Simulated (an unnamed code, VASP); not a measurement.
## Si2Ni in two plane-wave programs

Aim: how closely do two programs agree when they are given the same cell, functional and k mesh? The cell is taken from a series of runs on this material, whose earlier steps may have relaxed, scaled, displaced or heated it; both programs get it as it stands.

Method: plane waves, with VASP 6.6.1 beside it; PBEsol, in the unnamed code.

## Step 1: The starting structure

Symmetry: R-3m, No. 166, trigonal system. The conventional cell has a = 3.773 Å, b = 3.773 Å, c = 9.410 Å, α = 90.00°, β = 90.00°, γ = 120.00°. Nearest to Si lie 4 Ni at 2.32 to 2.34 Å. Nearest to Ni lie 8 Si at 2.32 to 2.34 Å. Farther neighbours are not listed.

## Step 2: unnamed code: zone-centre phonons, PBEsol

The unnamed code runs on its PAW soft_1 files.

Second derivatives magnify differences that forces hide, and they need a tight electronic threshold.

input.yaml

```yaml
crystal:
  lattice:
    - [0.0324049907, 2.7002507514, 2.7002507514]
    - [2.7002507514, 0.0324049907, 2.7002507514]
    - [2.7002507514, 2.7002507514, 0.0324049907]
  atoms:
    - { symbol: Si, position: [0.2485375817, 0.2485375817, 0.2485375817] }
    - { symbol: Si, position: [0.7514624183, 0.7514624183, 0.7514624183] }
    - { symbol: Ni, position: [0.0, 0.0, 0.0] }
kpoints:
  mp_grid: { grid: [16, 16, 16] }
hamiltonian:
  xc: pbesol
  pseudopotentials: { kind: paw, paw: { folder: soft_1 }, xc_functional: pbe }
scf:
  occupations: { method: methfessel_paxton, width: 0.2 }
output:
  eigenvalues: true
phonons:
  method: dfpt
```

Command:

```console
dft run input.yaml --threads 4 --pin off --max-ram 10240MiB --backend cpu --events-out ev --progress --plain --runs-dir out
```

Numbers of over 12 decimals in the logs are rounded to 6 here.

The log of the run:

```text
Engine: dft, x86_64-unknown-linux-gnu
Pseudopotentials: kind: paw
Pseudopotential: Si, paw, valence charge 4, recommended cutoff 420 eV (normal), soft_1/Si.paw
Pseudopotential: Ni, paw, valence charge 18, recommended cutoff 420 eV (normal), soft_1/Ni.paw
Functional definition: PBEsol
  exchange = pbesol_x
  correlation = pbesol_c
Crystal: 3 atoms, lattice volume = 38.668 Å³
Basis set: ecut = 420 eV, 737 PW (Γ), exchange–correlation on 54×54×54 points (8 copies of the dense FFT grid, shifted against one another)
Bands: 17, of which v1, the nominal top of the filled ones, is band 13 counted from 1 (12 counted from 0)
Symmetry: 12 space group operations
k-points: 1098 of 4096 (irreducible under 2 space group operations, time reversal used)
Non-local potential: Si, projectors of the file, l = 0: 2, l = 1: 2, l = 2: 1
Non-local potential: Ni, projectors of the file, l = 0: 3, l = 1: 2, l = 2: 3, l = 3: 1
PAW form: soft (Blöchl's): semilocal exchange-correlation on the pseudo side does not see the compensation charge
PAW frozen core: Si, regenerated for the run's functional, and the local potential with it (the file was generated under x = pbe(κ = 0.804, μ = 0.219515), c = pbe(β = 0.066725))
PAW frozen core: Ni, regenerated for the run's functional, and the local potential with it (the file was generated under x = pbe(κ = 0.804, μ = 0.219515), c = pbe(β = 0.066725))
PAW one-centre angular grid: Si, 110 points (default); XC on 64 Gauss nodes
PAW one-centre angular grid: Ni, 590 points (default); XC on 64 Gauss nodes
Initial density: superposition of atomic densities (chi_scale 0.1, normalization cell, long waves kept (reshape's long-wave potential 0.00 eV rms))
Initial wavefunctions: pseudopotential atomic-orbital guess
Functional: x = pbesol(κ = 0.804, μ = 0.123457), c = pbesol(β = 0.046)
SCF iter   1: F=—  HF=-7050.169770 eV  |F-HF|=—  |Δ(HF+E_count)|=         —  Δρ=8.30e-2  dr2=3.61e0  ethr=3.10e-3  ⟨swp⟩=5.3  Hψ=94808  notcnv=0
preconditioner: auto → Kerker (q_TF=auto, 2.554 Å⁻¹)  [metal: Δε(μ)=0.003 eV  Ē_g=8.984 eV  σ=0.200 eV  W_gap=0.01  n_scr=14 (ndim 8)  ℏωp=25.3 eV  f_vac=0.000  D(μ)=0.78/eV (n_scr^D=0)]
SCF iter   2: F=—  HF=-7049.667962 eV  |F-HF|=—  |Δ(HF+E_count)|=   5.02e-1  S|Δr|=    0.00e0  Δρ=3.96e-2  dr2=1.07e0  ethr=3.10e-3  ⟨swp⟩=2.0  Hψ=31739  notcnv=0  defer=20
SCF iter   3: F=—  HF=-7049.353648 eV  |F-HF|=—  |Δ(HF+E_count)|=   3.14e-1  S|Δr|=    0.00e0  Δρ=2.36e-2  dr2=2.24e-1  ethr=3.10e-3  ⟨swp⟩=2.7  Hψ=35630  notcnv=0  defer=20
SCF iter   4: F=—  HF=-7049.319252 eV  |F-HF|=—  |Δ(HF+E_count)|=   3.44e-2  S|Δr|=    0.00e0  Δρ=9.42e-3  dr2=2.58e-2  ethr=8.61e-4  ⟨swp⟩=2.0  Hψ=31078  notcnv=0  defer=18
SCF iter   5: F=—  HF=-7049.318994 eV  |F-HF|=—  |Δ(HF+E_count)|=   2.58e-4  S|Δr|=    0.00e0  Δρ=4.32e-3  dr2=6.71e-3  ethr=9.93e-5  ⟨swp⟩=2.1  Hψ=27405  notcnv=0  defer=13
SCF iter   6: F=—  HF=-7049.318677 eV  |F-HF|=—  |Δ(HF+E_count)|=   3.18e-4  S|Δr|=    0.00e0  Δρ=2.12e-3  dr2=1.69e-3  ethr=2.58e-5  ⟨swp⟩=1.0  Hψ=18653  notcnv=0  defer=13
SCF iter   7: F=—  HF=-7049.318539 eV  |F-HF|=—  |Δ(HF+E_count)|=   1.37e-4  S|Δr|=    0.00e0  Δρ=2.66e-4  dr2=3.22e-5  ethr=6.50e-6  ⟨swp⟩=1.0  Hψ=18906  notcnv=0  defer=13
SCF iter   8: F=—  HF=-7049.318536 eV  |F-HF|=—  |Δ(HF+E_count)|=   2.83e-6  S|Δr|=    0.00e0  Δρ=2.54e-5  dr2=3.03e-7  ethr=1.24e-7  ⟨swp⟩=2.4  Hψ=27102  notcnv=0  defer=13
SCF iter   9: F=—  HF=-7049.318556 eV  |F-HF|=—  |Δ(HF+E_count)|=   1.96e-5  S|Δr|=    0.00e0  Δρ=4.83e-6  dr2=6.39e-9  ethr=1.17e-9  ⟨swp⟩=2.0  Hψ=28283  notcnv=0  defer=13
SCF iter  10: F=—  HF=-7049.318556 eV  |F-HF|=—  |Δ(HF+E_count)|=  6.10e-10  S|Δr|=    0.00e0  Δρ=7.75e-7  dr2=9.15e-11  ethr=2.46e-11  ⟨swp⟩=2.7  Hψ=30683  notcnv=0  defer=13
SCF iter  11: F=-7049.318556 eV  HF=-7049.318556 eV  |F-HF|=6.37e-12  |Δ(HF+E_count)|=  5.82e-11  S|Δr|=    0.00e0  Δρ=1.47e-7  dr2=8.56e-12  ethr=1.00e-12  ⟨swp⟩=6.2  Hψ=90916  notcnv=0
SCF 1 converged in 11 iterations: F = -7049.318556 eV  dr2 = 8.56e-12
  greatest PAW one-centre occupation: 1.000 electrons in one spin orbital (limit 2), on the Ni atom at site 2 (counted from 0), in its partial waves of l = 1
DFPT response loops at Γ: preconditioner auto → Kerker (q_TF=auto, 2.554 Å⁻¹) (partly filled bands, converged f_vac=0.000); β = 1.00, the filter's whole step (`scf.mixing.beta` (0.50) is not read by the response loops under this deck's `scf.mixing.preconditioner`; to damp them name `kerker` or `kerker_dos`, under which they read `scf.mixing.beta`, and type it under 1.00, their step now; both keys bind the ground state too); Broyden in place of MSR1
SCF converged after 11 iterations
Stability not checked: this state was not tested for a lower state beside it, because cold or Methfessel-Paxton smearing, or corrected tetrahedra, fill the levels in a way that the test cannot read (fill_not_monotonic; see scf.lower_state_search)
Free energy (F): -7049.318556 eV
Harris-Foulkes:  -7049.318556 eV  (|F-HF|=6.37e-12)
Internal energy: -7049.318251 eV  (E = F + TS)
E sigma→0 (E₀):  -7049.318480 eV
Entropy (-TS):   -0.000305 eV (-0.102 meV/atom)
Fermi energy:    13.498369 eV
--- Per-component energies (eV) ---
  E_band       = -340.397107
  E_kinetic    = 430.951459
  E_local      = -4178.696420  (includes V_loc(G=0)·N_el)
  E_nonlocal   = -75.381983
  E_hartree    = 2162.478298
  E_xc         = -228.930376
  E_vxc        = -247.601199  (∫ρ·V_xc dr)
  E_paw        = -2614.207693  (= ΣΔE_a)
  E_vpaw       = -594.626670  (= ΣTr[D̂ρ^β])
  E_aug_tail   = 0.000941  (compensation charges beyond the density's cutoff)
  E_ewald      = -2545.792888
  E_core_change = 0.260411  (= ΣΔE_core)
  E_smearing   = -0.000305  (= −TS)
  E_closure    = -0.000000  (closes the sum)
  Σ components = -7049.318556   (vs F -7049.318556, Δ=0.00e0)
--- Band table (eV; the first three rows and the last of 1098) ---
  k-point 0: bands = [... 9 lower, 9.8465, 13.3379, 15.1124, 15.2966, 15.2966, 15.4713, 15.7893, 15.7893]
  k-point 1: bands = [... 9 lower, 9.8350, 13.2811, 14.4120, 14.7421, 14.9233, 15.9419, 16.1724, 16.7002]
  k-point 2: bands = [... 9 lower, 9.8063, 12.6914, 13.9961, 14.3139, 14.4102, 16.3856, 16.5103, 17.5722]
  k-point 1097: bands = [... 9 lower, 10.0206, 10.0206, 12.0429, 12.0429, 15.4434, 15.4434, 15.4602, 16.3108]
--- Phonons (Γ-DFPT): 2 representative perturbations + reference, on 1098 of 4096 k-points (Σ response iterations 6) ---
  k mesh reduced under 2 symmetry operations, with k and −k counted as one. Each operation leaves every solved perturbation unchanged. A smaller set is not used because it would not reduce the number of displacements times k-points to solve
  ASR residual: 4.681e-5 → 0.000e0 eV/Å²; symmetrization residual: 1.565e-6 eV/Å²
  ASR residual per site (eV/Å²): 4.68e-5 4.68e-5 2.13e-5
  Γ frequencies (cm⁻¹): 0.00 0.00 0.00 307.98 323.30 323.30 327.70 342.71 342.71
  non-analytic LO–TO correction: not included (Born effective charges unavailable; polar crystals: no LO–TO splitting at Γ)
```

Run time: 2.6 min. Hardware: 4 threads of Intel Xeon at 2.50GHz (Skylake/Cascade Lake), shared host; peak memory 2.3 GiB.

Reading the cycles: dr2 is the Hartree energy of the density residual (eV), the measure of convergence; HF is the Harris–Foulkes estimate of the energy, which meets the free energy F at convergence.

[end of part 1 of 2]

[Lines on the potential files, build, host, timing and source positions are cut from VASP's logs without a mark.]

[Logs are printed without paths, hosts, clocks, repeated set-up lines and the standing remarks that a program may print on its own settings, such as how far it seeks lower states.]

[Hosts, paths, dates, database ids (printed as entryN), source tags and the programs' standing remarks are cut or masked in the printed files.]

[VASP runs that did not converge can be left out without a line of their own.]
